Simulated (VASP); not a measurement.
# CuTe under strain

Aim: follow the pressure of CuTe through compression, expansion and shear. All runs use r2SCAN. Left out of this account: 1 further run (fields: a reference on another mesh). The start is a cell from a database of measured crystal structures.

Program: VASP 6.6.1. Level of theory: r2SCAN, no spin polarisation; plane waves and PAW (Cu, Te). Results are calculated unless marked as measured.

## 1. The starting structure

It takes space group Pmmn (No. 59, orthorhombic). The conventional cell has a = 3.155 Å, b = 4.092 Å, c = 6.956 Å, α = 90.00°, β = 90.00°, γ = 90.00°. Cu has 4 Te at 2.60 to 2.76 Å and 4 Cu at 2.67 Å nearest. Nearest to Te lie 4 Cu at 2.60 to 2.76 Å and 2 Te at 3.15 Å. Farther neighbours and most contacts between anions are not listed.

## 2. Bands, cell as listed

Levels along the symmetry lines show where the bands peak and cross; KPOINTS_OPT computes them in the converged potential. r2SCAN adds the kinetic-energy density, costs more than a GGA and is run with LASPH.

Input file INCAR:

```
SYSTEM = CuTe
PREC = Accurate
ENCUT = 400
EDIFF = 1E-06
NELM = 100
ISMEAR = -1
SIGMA = 0.05
LREAL = .FALSE.
ALGO = Normal
METAGGA = R2SCAN
LASPH = .TRUE.
NBANDS = 31
LORBIT = 11
LWAVE = .FALSE.
LCHARG = .FALSE.
KPAR = 4
```

Input file POSCAR:

```
CuTe
1.0
    3.1550000000      0.0000000000      0.0000000000
    0.0000000000      4.0920000000      0.0000000000
    0.0000000000      0.0000000000      6.9560000000
Cu Te
2 2
Direct
    0.0000000000      0.5000000000      0.4527000000
    0.5000000000      0.0000000000      0.5473000000
    0.0000000000      0.0000000000      0.2213000000
    0.5000000000      0.5000000000      0.7787000000
```

Input file KPOINTS:

```
Automatic mesh
0
Gamma
10 7 5
0 0 0
```

Input file KPOINTS_OPT:

```
Line mode
16
Line-mode
Reciprocal
  0.00000000   0.00000000   0.00000000 GAMMA
  0.50000000   0.00000000   0.00000000 X

  0.50000000   0.00000000   0.00000000 X
  0.50000000   0.50000000   0.00000000 S

  0.50000000   0.50000000   0.00000000 S
  0.00000000   0.50000000   0.00000000 Y

  0.00000000   0.50000000   0.00000000 Y
  0.00000000   0.00000000   0.00000000 GAMMA

  0.00000000   0.00000000   0.00000000 GAMMA
  0.00000000   0.00000000   0.50000000 Z

  0.00000000   0.00000000   0.50000000 Z
  0.50000000   0.00000000   0.50000000 U

  0.50000000   0.00000000   0.50000000 U
  0.50000000   0.50000000   0.50000000 R

  0.50000000   0.50000000   0.50000000 R
  0.00000000   0.50000000   0.50000000 T

  0.00000000   0.50000000   0.50000000 T
  0.00000000   0.00000000   0.50000000 Z

  0.00000000   0.50000000   0.00000000 Y
  0.00000000   0.50000000   0.50000000 T

  0.50000000   0.00000000   0.50000000 U
  0.50000000   0.00000000   0.00000000 X

  0.50000000   0.50000000   0.00000000 S
  0.50000000   0.50000000   0.50000000 R
```

PAW data sets: Cu and Te (PBE family, release 64).

The run is started by

```sh
$ mpirun -np 4 vasp_std
```

The log of the run:

```text
[banner, memory and clock lines left out]
running    4 mpi-ranks, on    1 nodes
 distrk:  each k-point on    1 cores,    4 groups
 distr:  one band on    1 cores,    1 groups

 POSCAR found type information on POSCAR CuTe
 POSCAR found :  2 types and       4 ions
|                                                                             |
|               ----> ADVICE to this user running VASP <----                  |
|                                                                             |
|     You enforced a specific xc type in the INCAR file but a different       |
|     [... a line on the potential file left out ...]
|     I HOPE YOU KNOW WHAT YOU ARE DOING!                                     |
|                                                                             |

 LDA part: xc-table for (None), standard interpolation
 POSCAR, INCAR and KPOINTS ok, starting setup
 FFT: planning ... GRIDC
 FFT: planning ... GRID_SOFT
 FFT: planning ... GRID
 WAVECAR not read
 entering main loop
       N       E                     dE             d eps       ncg     rms          rms(c)
DAV:   1     0.167570484642E+03    0.16757E+03   -0.11880E+04  4464   0.106E+03
DAV:   2    -0.596697607692E+02   -0.22724E+03   -0.20875E+03  4646   0.252E+02
DAV:   3    -0.787399772253E+02   -0.19070E+02   -0.18238E+02  5578   0.896E+01
DAV:   4    -0.793726236140E+02   -0.63265E+00   -0.63042E+00  5748   0.155E+01
DAV:   5    -0.793964654745E+02   -0.23842E-01   -0.23838E-01  6413   0.291E+00    0.140E+01
DAV:   6    -0.749308533063E+02    0.44656E+01   -0.23965E+01  5596   0.113E+02    0.110E+01
DAV:   7    -0.727117069080E+02    0.22191E+01   -0.52831E+00  5826   0.606E+01    0.442E+00
DAV:   8    -0.728621863627E+02   -0.15048E+00   -0.10114E+00  6403   0.238E+01    0.285E+00
DAV:   9    -0.727420325343E+02    0.12015E+00   -0.42503E-01  6105   0.168E+01    0.744E-01
DAV:  10    -0.727496815683E+02   -0.76490E-02   -0.47122E-02  6862   0.520E+00    0.542E-01
DAV:  11    -0.727454661620E+02    0.42154E-02   -0.11073E-02  6721   0.244E+00    0.247E-01
DAV:  12    -0.727459361899E+02   -0.47003E-03   -0.12136E-03  7117   0.465E-01    0.147E-01
DAV:  13    -0.727454238355E+02    0.51235E-03   -0.10270E-03  5894   0.919E-01    0.223E-02
DAV:  14    -0.727454473715E+02   -0.23536E-04   -0.12456E-04  5340   0.596E-02    0.176E-02
DAV:  15    -0.727454464843E+02    0.88722E-06   -0.27285E-06  5789   0.202E-02
   1 F= -.72745446E+02 E0= -.72736015E+02  d E =-.188624E-01
 Start KPOINTS_OPT (optional k-point list driver)
k-point batch [1-72\192]
       N       E                     dE             ncg
DAV:   1     0.236926997312E+05   -0.22574E+05     4464
DAV:   2     0.733285894344E+04   -0.16360E+05     4695
DAV:   3     0.581812978360E+04   -0.15147E+04     5545
DAV:   4     0.576724192167E+04   -0.50888E+02     5676
DAV:   5     0.576525744820E+04   -0.19845E+01     6342
DAV:   6     0.576521817466E+04   -0.39274E-01     6010
DAV:   7     0.576521698378E+04   -0.11909E-02     6350
DAV:   8     0.576521697721E+04   -0.65747E-05     4486
DAV:   9     0.576521697667E+04   -0.53440E-06     3450
[...]
k-point batch [145-192\192]
       N       E                     dE             ncg
DAV:   1     0.293823584133E+05   -0.30963E+05     2976
DAV:   2     0.184364311794E+05   -0.10946E+05     3116
DAV:   3     0.174837437249E+05   -0.95269E+03     3692
DAV:   4     0.174521591339E+05   -0.31585E+02     3920
DAV:   5     0.174510909147E+05   -0.10682E+01     4183
DAV:   6     0.174510675716E+05   -0.23343E-01     4161
DAV:   7     0.174510672396E+05   -0.33206E-03     4193
DAV:   8     0.174510672363E+05   -0.32761E-05     2898
DAV:   9     0.174510672359E+05   -0.39093E-06     2352
```

It took 3.2 min on 4 MPI ranks of Intel Xeon Platinum 8375C at 2.90GHz (Ice Lake), shared host; peak memory 1.2 GiB.

The logs omit lines about the potential files and the build; timing stands in the text.

Parts of OUTCAR (step 2):

```text
ion  position               nearest neighbor table
   1  0.000  0.500  0.453-   3 2.60   3 2.60   2 2.67   2 2.67   2 2.67   2 2.67   4 2.76   4 2.76

  LATTYP: Found a simple orthorhombic cell.
 ALAT       =     3.1550000000
 B/A-ratio  =     1.2969889065
 C/A-ratio  =     2.2047543582

 Subroutine GETGRP returns: Found  8 space group operations
 (whereof  4 operations were pure point group operations)

The static configuration has the point symmetry C_2v.
 The point group associated with its full space group is D_2h.

 Found     72 irreducible k-points:

   k-points           NKPTS =     72   k-points in BZ     NKDIM =     72   number of bands    NBANDS=     31

   dimension x,y,z NGX =    24 NGY =   28 NGZ =   48
   dimension x,y,z NGXF=    48 NGYF=   56 NGZF=   96

   ENCUT  =  400.0 eV  29.40 Ry    5.42 a.u.   5.15  6.67 11.34*2*pi/ulx,y,z

   NELECT =      34.0000    total number of electrons

 k-points in reciprocal lattice and weights: Automatic mesh
   0.00000000  0.00000000  0.00000000       0.003
   0.10000000  0.00000000  0.00000000       0.006
   0.20000000  0.00000000  0.00000000       0.006
   0.30000000  0.00000000  0.00000000       0.006
   0.40000000  0.00000000  0.00000000       0.006
   0.50000000  0.00000000  0.00000000       0.003
   0.00000000  0.14285714  0.00000000       0.006
   0.10000000  0.14285714  0.00000000       0.011
   0.20000000  0.14285714  0.00000000       0.011
[...]
0.40000000  0.42857143  0.40000000       0.023
   0.50000000  0.42857143  0.40000000       0.011

 average (electrostatic) potential at core
       1 -70.3099       2 -70.3099       3 -93.2603       4 -93.2603

 E-fermi :   6.3352

 k-point     1 :       0.0000    0.0000    0.0000
  band No.  band energies     occupation
    ...
     11       3.7812      2.00000
     12       3.9573      2.00000
     13       4.0623      2.00000
     14       4.4697      2.00000
     15       5.3999      2.00000
     16       6.6005      0.00988
     17       8.3424      0.00000
     18       8.3503      0.00000
     19       9.1285      0.00000
     20       9.8010      0.00000
    ...

 k-point     2 :       0.1000    0.0000    0.0000
  band No.  band energies     occupation
    ...
     11       3.7611      2.00000
     12       3.8710      2.00000
     13       3.9925      2.00000
     14       4.6898      2.00000
     15       5.5319      2.00000
     16       6.6624      0.00287
     17       7.1429      0.00000
     18       8.3229      0.00000
     19       8.6303      0.00000
     20       9.2441      0.00000
    ...

 k-point     3 :       0.2000    0.0000    0.0000
  band No.  band energies     occupation
    ...
     13       4.0630      2.00000
     14       5.1032      2.00000
     15       5.2031      2.00000
     16       5.8966      1.99969
     17       6.3807      0.57417
     18       6.8296      0.00010
     19       8.8579      0.00000
     20       9.5352      0.00000
     21      11.1400      0.00000
     22      11.8550      0.00000
    ...

  Total        0.7098405     -0.8412152     -0.5616794      0.0000000      0.0000000      0.0000000
  in kB       12.6641718    -15.0080107    -10.0208489      0.0000000      0.0000000      0.0000000
  external PRESSURE =      -4.1215626 kB  Pullay stress =       0.0000000 kB

  energy-cutoff  :      400.00
  volume of cell :       89.80
      direct lattice vectors                 reciprocal lattice vectors
     3.155000000  0.000000000  0.000000000     0.316957211  0.000000000  0.000000000
     0.000000000  4.092000000  0.000000000     0.000000000  0.244379277  0.000000000
     0.000000000  0.000000000  6.956000000     0.000000000  0.000000000  0.143760782

 POSITION                                       TOTAL-FORCE (eV/Angst)
 -----------------------------------------------------------------------------------
      0.00000      2.04600      3.14898         0.000000      0.000000      0.098798
      1.57750      0.00000      3.80702         0.000000      0.000000     -0.098798
      0.00000      0.00000      1.53936         0.000000      0.000000      0.337768
      1.57750      2.04600      5.41664         0.000000      0.000000     -0.337768
 -----------------------------------------------------------------------------------
    total drift:                                0.000000      0.000000     -0.000000

  FREE ENERGIE OF THE ION-ELECTRON SYSTEM (eV)
  ---------------------------------------------------
  free  energy   TOTEN  =       -72.7454464843 eV

  energy  without entropy=      -72.7265841282  energy(sigma->0) =      -72.73601531

 total charge
# of ion       s       p       d       tot
------------------------------------------
    1        0.389   0.360   9.241   9.990
    2        0.389   0.360   9.241   9.990
    3        1.401   1.921   0.056   3.379
    4        1.401   1.921   0.056   3.379
--------------------------------------------------
tot          3.581   4.563  18.595  26.738

[... 3 further parts left out ...]
```

This run has no spin polarisation, although Cu can carry a moment. The k-mesh is coarse for a metal. Spin-orbit coupling is off here; with elements this heavy it splits and shifts levels by tenths of an eV or more. The PAW data sets were made with PBE, which is usual practice but a small mismatch for other functionals.

This step gave:

```yaml
scf_cycles: 15
electrons: 34
bands: 31
irreducible_k_points: 72
symmetry_operations: 8
free_energy_toten: -72.7454 eV
energy_at_zero_smearing: -72.7360 eV
fermi_energy: 6.335 eV
pressure: -0.4122 GPa
metallic: yes
```

Electronic bands along the path, in eV, zero at the Fermi level; # counts the bands kept:

| point | #11 | #12 | #13 | #14 | #15 | #16 | #17 | #18 |
| --- | --- | --- | --- | --- | --- | --- | --- | --- |
| Γ | -2.27 | -1.86 | -0.94 | 0.27 | 2.01 | 2.02 | 2.79 | 3.47 |
| 0.47 of the way | -2.25 | -1.61 | -1.06 | -0.56 | -0.32 | 0.56 | 2.69 | 3.33 |
| X | -2.36 | -2.36 | -1.32 | -1.32 | 0.50 | 0.50 | 3.53 | 3.53 |
| 0.47 of the way | -2.36 | -2.36 | -1.36 | -1.36 | -0.86 | -0.86 | 3.21 | 3.21 |
| S | -2.13 | -2.13 | -1.74 | -1.74 | -1.61 | -1.61 | 2.56 | 2.56 |
| 0.47 of the way | -2.39 | -2.39 | -1.84 | -1.84 | -1.06 | -1.06 | 4.38 | 4.38 |
| Y | -2.35 | -2.35 | -2.18 | -2.18 | 3.17 | 3.17 | 4.56 | 4.56 |
| 0.53 of the way | -2.53 | -2.02 | -1.56 | -1.31 | 2.39 | 3.47 | 3.55 | 3.57 |
| Γ | -2.27 | -1.86 | -0.94 | 0.27 | 2.01 | 2.02 | 2.79 | 3.47 |
| 0.47 of the way | -2.20 | -1.86 | -1.49 | -0.05 | 2.13 | 2.57 | 3.08 | 3.28 |
| Z | -2.08 | -2.03 | -1.86 | -0.42 | 2.36 | 2.89 | 2.97 | 3.47 |
| 0.47 of the way | -2.25 | -1.66 | -1.18 | -0.81 | -0.80 | -0.04 | 3.53 | 4.27 |
| U | -2.27 | -2.27 | -0.62 | -0.62 | 0.52 | 0.52 | 1.89 | 1.89 |
| 0.53 of the way | -2.33 | -2.33 | -1.30 | -1.30 | -0.71 | -0.71 | 2.71 | 2.71 |
| R | -2.20 | -2.20 | -1.91 | -1.91 | -1.49 | -1.49 | 3.83 | 3.83 |
| 0.53 of the way | -2.39 | -2.39 | -1.45 | -1.45 | -0.44 | -0.44 | 2.70 | 2.70 |
| T | -2.35 | -2.35 | -1.74 | -1.74 | 2.02 | 2.02 | 3.19 | 3.19 |
| 0.53 of the way | -2.53 | -2.02 | -2.00 | -1.20 | 2.70 | 3.09 | 3.19 | 3.45 |
| Z | -2.08 | -2.03 | -1.86 | -0.42 | 2.36 | 2.89 | 2.97 | 3.47 |
| jump to Y | -2.35 | -2.35 | -2.18 | -2.18 | 3.17 | 3.17 | 4.56 | 4.56 |
| 0.53 of the way | -2.35 | -2.35 | -2.00 | -2.00 | 2.94 | 2.94 | 3.18 | 3.18 |
| T | -2.35 | -2.35 | -1.74 | -1.74 | 2.02 | 2.02 | 3.19 | 3.19 |
| jump to U | -2.27 | -2.27 | -0.62 | -0.62 | 0.52 | 0.52 | 1.89 | 1.89 |
| 0.53 of the way | -2.32 | -2.32 | -1.07 | -1.07 | 0.51 | 0.51 | 2.77 | 2.77 |
| X | -2.36 | -2.36 | -1.32 | -1.32 | 0.50 | 0.50 | 3.53 | 3.53 |
| jump to S | -2.13 | -2.13 | -1.74 | -1.74 | -1.61 | -1.61 | 2.56 | 2.56 |

Of the projections kept (Cu, Te), the largest for each band there; the rest of the weight can lie on other orbitals:

```
point      #11      #12      #13      #14      #15      #16      #17      #18
    Γ  Cu 0.82  Cu 1.00  Te 0.54  Te 0.53  Te 0.88  Te 0.54  Cu 0.77  Te 0.90
    X  Cu 0.96  Cu 0.96  Cu 0.81  Cu 0.81  Te 0.58  Te 0.58  Te 0.59  Te 0.59
    S  Cu 0.95  Cu 0.95  Cu 0.86  Cu 0.86  Cu 0.66  Cu 0.66  Cu 0.58  Cu 0.58
    Y  Cu 1.00  Cu 1.00  Cu 0.95  Cu 0.95  Te 0.91  Te 0.91  Te 0.55  Te 0.55
    Γ  Cu 0.82  Cu 1.00  Te 0.54  Te 0.53  Te 0.88  Te 0.54  Cu 0.77  Te 0.90
    Z  Cu 0.70  Cu 0.84  Cu 1.00  Cu 0.54  Te 0.86  Cu 0.79  Te 0.90  Te 0.56
```

Force by atom:

| atom | x (eV/Å) | y (eV/Å) | z (eV/Å) | size |
| --- | --- | --- | --- | --- |
| Cu1 | 0.000 | 0.000 | 0.099 | 0.099 |
| Cu2 | 0.000 | 0.000 | -0.099 | 0.099 |
| Te3 | 0.000 | 0.000 | 0.338 | 0.338 |
| Te4 | 0.000 | 0.000 | -0.338 | 0.338 |

There is no gap at this level.

(Part 1 of 4 ends here.)

[Lines on the potential files, build, host, timing and source positions are cut from VASP's logs without a mark.]

[Logs are printed without paths, hosts, clocks, repeated set-up lines and the standing remarks that a program may print on its own settings, such as how far it seeks lower states.]

[Hosts, paths, dates, database ids (printed as entryN), source tags and the programs' standing remarks are cut or masked in the printed files.]

[A measured line is paired with the nearest computed mode of its activity, which favours agreement.]

[In band tables of VASP the shares of atoms and orbitals are scaled to a sum of 1 inside the atoms' spheres.]
